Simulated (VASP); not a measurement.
# NaScSe2 (R-3m) in VASP: electric field gradients with PBE

Aim: the electric field gradients of NaScSe2 with PBE.

Everything below comes from runs of VASP 6.6.1. Logs are shortened: lines on timing, memory, paths and dates and some standing lists are left out, and cuts for length are marked.

## 1. The crystal as given

The structure is trigonal, space group R-3m (No. 166). The conventional cell has a = 3.919 Å, b = 3.919 Å, c = 20.708 Å, α = 90.00°, β = 90.00°, γ = 120.00°. Around Na (site symmetry -3m) lie 6 Se at 2.98 Å. Around Sc (site symmetry -3m) lie 6 Se at 2.72 Å. Se (site symmetry 3m) has 3 Sc at 2.72 Å and 3 Na at 2.98 Å as nearest neighbours.

## 2. Electric field gradients, PBE

INCAR

```
SYSTEM = NaScSe2
PREC = Accurate
ENCUT = 520
EDIFF = 1E-8
ISMEAR = -1
SIGMA = 0.02
LREAL = .False.
LASPH = .True.
NELM = 100
ALGO = Fast
ISIF = 2
LWAVE = .False.
LCHARG = .False.
GGA = PE
LEFG = .True.
NBANDS = 23
```

KPOINTS

```
regular mesh
0
Gamma
  9 9 9
  0 0 0
```

POSCAR

```
NaScSe2
1.0
    1.9595499654      1.1313467000      6.9026700000
   -1.9595499654      1.1313467000      6.9026700000
    0.0000000000     -2.2626934000      6.9026700000
Na Sc Se
1 1 2
Direct
    0.0000000000      0.0000000000      0.0000000000
    0.5000000000      0.5000000000      0.5000000000
    0.2395800000      0.2395800000      0.2395800000
    0.7604200000      0.7604200000      0.7604200000
```

Potentials or basis: VASP PAW PBE potentials, release 64 (Na_pv, Sc_sv, Se).

Launch:

```
$ cat potpaw_PBE.64/Na_pv/POTCAR potpaw_PBE.64/Sc_sv/POTCAR potpaw_PBE.64/Se/POTCAR > POTCAR
$ mpirun -np 1 vasp_std > vasp.out
```

OUTCAR:

```text
SYSTEM = NaScSe2
   PREC = Accurate
   ENCUT = 520
   EDIFF = 1E-8
   ISMEAR = -1
   LREAL = .False.
   LASPH = .True.
   NELM = 100
   ISIF = 2
   GGA = PE

 ion  position               nearest neighbor table
   1  0.000  0.000  0.000-
   2  0.500  0.500  0.500-   3 2.72   4 2.72   3 2.72   3 2.72   4 2.72   4 2.72
   3  0.240  0.240  0.240-   2 2.72   2 2.72   2 2.72
   4  0.760  0.760  0.760-   2 2.72   2 2.72   2 2.72

  LATTYP: Found a trigonal (rhomboedric) cell.
 ALAT       =     7.2640646026
 COS(alpha) =     0.8544596941

  Lattice vectors:

 A1 = (   1.9595499654,   1.1313467000,   6.9026700000)
 A2 = (  -1.9595499654,   1.1313467000,   6.9026700000)
 A3 = (   0.0000000000,  -2.2626934000,   6.9026700000)

Analysis of symmetry for initial positions (statically):
=====================================================================
 Subroutine PRICEL returns:
 Original cell was already a primitive cell.

 Routine SETGRP: Setting up the symmetry group for a
 trigonal (rhombohedral) supercell.

 Subroutine GETGRP returns: Found 12 space group operations
 (whereof 12 operations were pure point group operations)
 out of a pool of 12 trial point group operations.

The static configuration has the point symmetry D_3d.

Analysis of symmetry for dynamics (positions and initial velocities):
=====================================================================
 Subroutine PRICEL returns:
 Original cell was already a primitive cell.

 Routine SETGRP: Setting up the symmetry group for a
 trigonal (rhombohedral) supercell.

 Subroutine GETGRP returns: Found 12 space group operations
 (whereof 12 operations were pure point group operations)
 out of a pool of 12 trial point group operations.

The dynamic configuration has the point symmetry D_3d.

 Subroutine INISYM returns: Found 12 space group operations
 (whereof 12 operations are pure point group operations),
 and found     1 'primitive' translations

----------------------------------------------------------------------------------------
[... 141 lines left out ...]
  ext. energy  EPLUGINS =         0.00000000
  ---------------------------------------------------
  free energy    TOTEN  =       -20.90572389 eV

  energy without entropy =      -20.90572389  energy(sigma->0) =      -20.90572389

 E-fermi :   3.1627     XC(G=0):  -9.2050

 val. band max:        2.6845496133   @ k =   0.0000   0.0000   0.0000
 cond. band min:       3.9617869698   @ k =  -0.4444  -0.4444   0.1111
 fundamental gap:      1.2772373565
 Fermi energy:         3.1627105044

 k-point     1 :       0.0000    0.0000    0.0000
  band No.  band energies     occupation
      1     -46.8592      2.00000
      2     -25.4803      2.00000
      3     -25.4389      2.00000
      4     -25.4389      2.00000
      5     -20.5369      2.00000
      6     -20.5369      2.00000
[... 613 lines left out ...]
     22       7.3485      0.00000
     23       9.6647      0.00000

 [... further k-points ...]

------------------------ aborting loop because EDIFF is reached ----------------------------------------

  FORCE on cell =-STRESS in cart. coord.  units (eV):
  Direction    XX          YY          ZZ          XY          YZ          ZX
  --------------------------------------------------------------------------------------
  -------------------------------------------------------------------------------------
  Total        0.6506995      0.6506995      0.6783314      0.0000000     -0.0000000      0.0000000
  in kB       11.3545679     11.3545679     11.8367392      0.0000000     -0.0000000      0.0000000
  external PRESSURE =      11.5152916 kB  Pullay stress =       0.0000000 kB

 VOLUME and BASIS-vectors are now :
 -----------------------------------------------------------------------------
  energy-cutoff  :      520.00
  volume of cell :       91.82
      direct lattice vectors                 reciprocal lattice vectors
     1.959549965  1.131346700  6.902670000     0.255160628  0.147317057  0.048290492
    -1.959549965  1.131346700  6.902670000    -0.255160628  0.147317057  0.048290492
     0.000000000 -2.262693400  6.902670000     0.000000000 -0.294634115  0.048290492

 POSITION                                       TOTAL-FORCE (eV/Angst)
 -----------------------------------------------------------------------------------
      0.00000      0.00000      0.00000        -0.000000      0.000000      0.000000
      0.00000      0.00000     10.35400         0.000000     -0.000000      0.000000
      0.00000      0.00000      4.96123        -0.000000      0.000000      0.083712
      0.00000      0.00000     15.74678        -0.000000      0.000000     -0.083712
 -----------------------------------------------------------------------------------
    total drift:                                0.000000     -0.000000     -0.000000

  FREE ENERGIE OF THE ION-ELECTRON SYSTEM (eV)
  ---------------------------------------------------
  free  energy   TOTEN  =       -20.9057238857 eV

  energy  without entropy=      -20.9057238857  energy(sigma->0) =      -20.90572389

 Electric field gradients (V/A^2)
---------------------------------------------------------------------
 ion       V_xx      V_yy      V_zz      V_xy      V_xz      V_yz
---------------------------------------------------------------------
   1       1.417     1.417    -2.834     0.000     0.000    -0.000
   2       0.362     0.362    -0.723    -0.000    -0.000    -0.000
   3       0.878     0.878    -1.755     0.000    -0.000    -0.000
   4       0.878     0.878    -1.755    -0.000     0.000    -0.000
---------------------------------------------------------------------

 Electric field gradients after diagonalization (V/A^2)
 (convention: |V_zz| > |V_xx| > |V_yy|)
----------------------------------------------------------------------
 ion       V_xx      V_yy      V_zz     asymmetry (V_yy - V_xx)/ V_zz
----------------------------------------------------------------------
   1       1.417     1.417    -2.834       0.000
   2       0.362     0.362    -0.723       0.000
   3       0.878     0.878    -1.755       0.000
   4       0.878     0.878    -1.755       0.000
----------------------------------------------------------------------

           NMR quadrupolar parameters

 Cq : quadrupolar parameter    Cq=e*Q*V_zz/h
 eta: asymmetry parameters     (V_yy - V_xx)/ V_zz
 Q  : nuclear electric quadrupole moment in mb (millibarn)
----------------------------------------------------------------------
 ion       Cq(MHz)       eta       Q (mb)
----------------------------------------------------------------------
   1      -0.007       0.000       1.000
   2      -0.002       0.000       1.000
   3      -0.004       0.000       1.000
   4      -0.004       0.000       1.000
----------------------------------------------------------------------
```

Wall time 13 min (1 thread of Intel Xeon Platinum 8488C (Sapphire Rapids), shared host); peak memory 0.52 GiB.

What came out:

```
Free energy            : -20.9057 eV
Pressure               : 1.2 GPa
Largest force          : 0.084 eV/Å
Band gap on the k mesh : 1.28 eV, indirect (least direct gap 1.93 eV)
```

Forces in eV/Å, atoms in the order of the input:
```
Na   0.000  0.000  0.000
Sc   0.000  0.000  0.000
Se   0.000  0.000  0.084
Se   0.000  0.000 -0.084
```

Levels at points of the mesh, in eV from the valence-band top:
```tsv
k point	band 12	band 13	band 14	band 15	band 16	band 17	band 18	band 19
(0.00, 0.00, 0.00)	-1.75	-0.44	0.00	0.00	1.93	1.93	2.15	3.44
```

Electric field gradients, principal values (V/Å²):
```tsv
atom	Vxx	Vyy	Vzz
1 Na	1.417	1.417	-2.834
2 Sc	0.362	0.362	-0.723
3 Se	0.878	0.878	-1.755
4 Se	0.878	0.878	-1.755
```

Caveat: an odd mesh through Γ misses points on the zone boundary, where band edges often lie. PBE gaps usually lie below the measured ones, often by a third to a half.
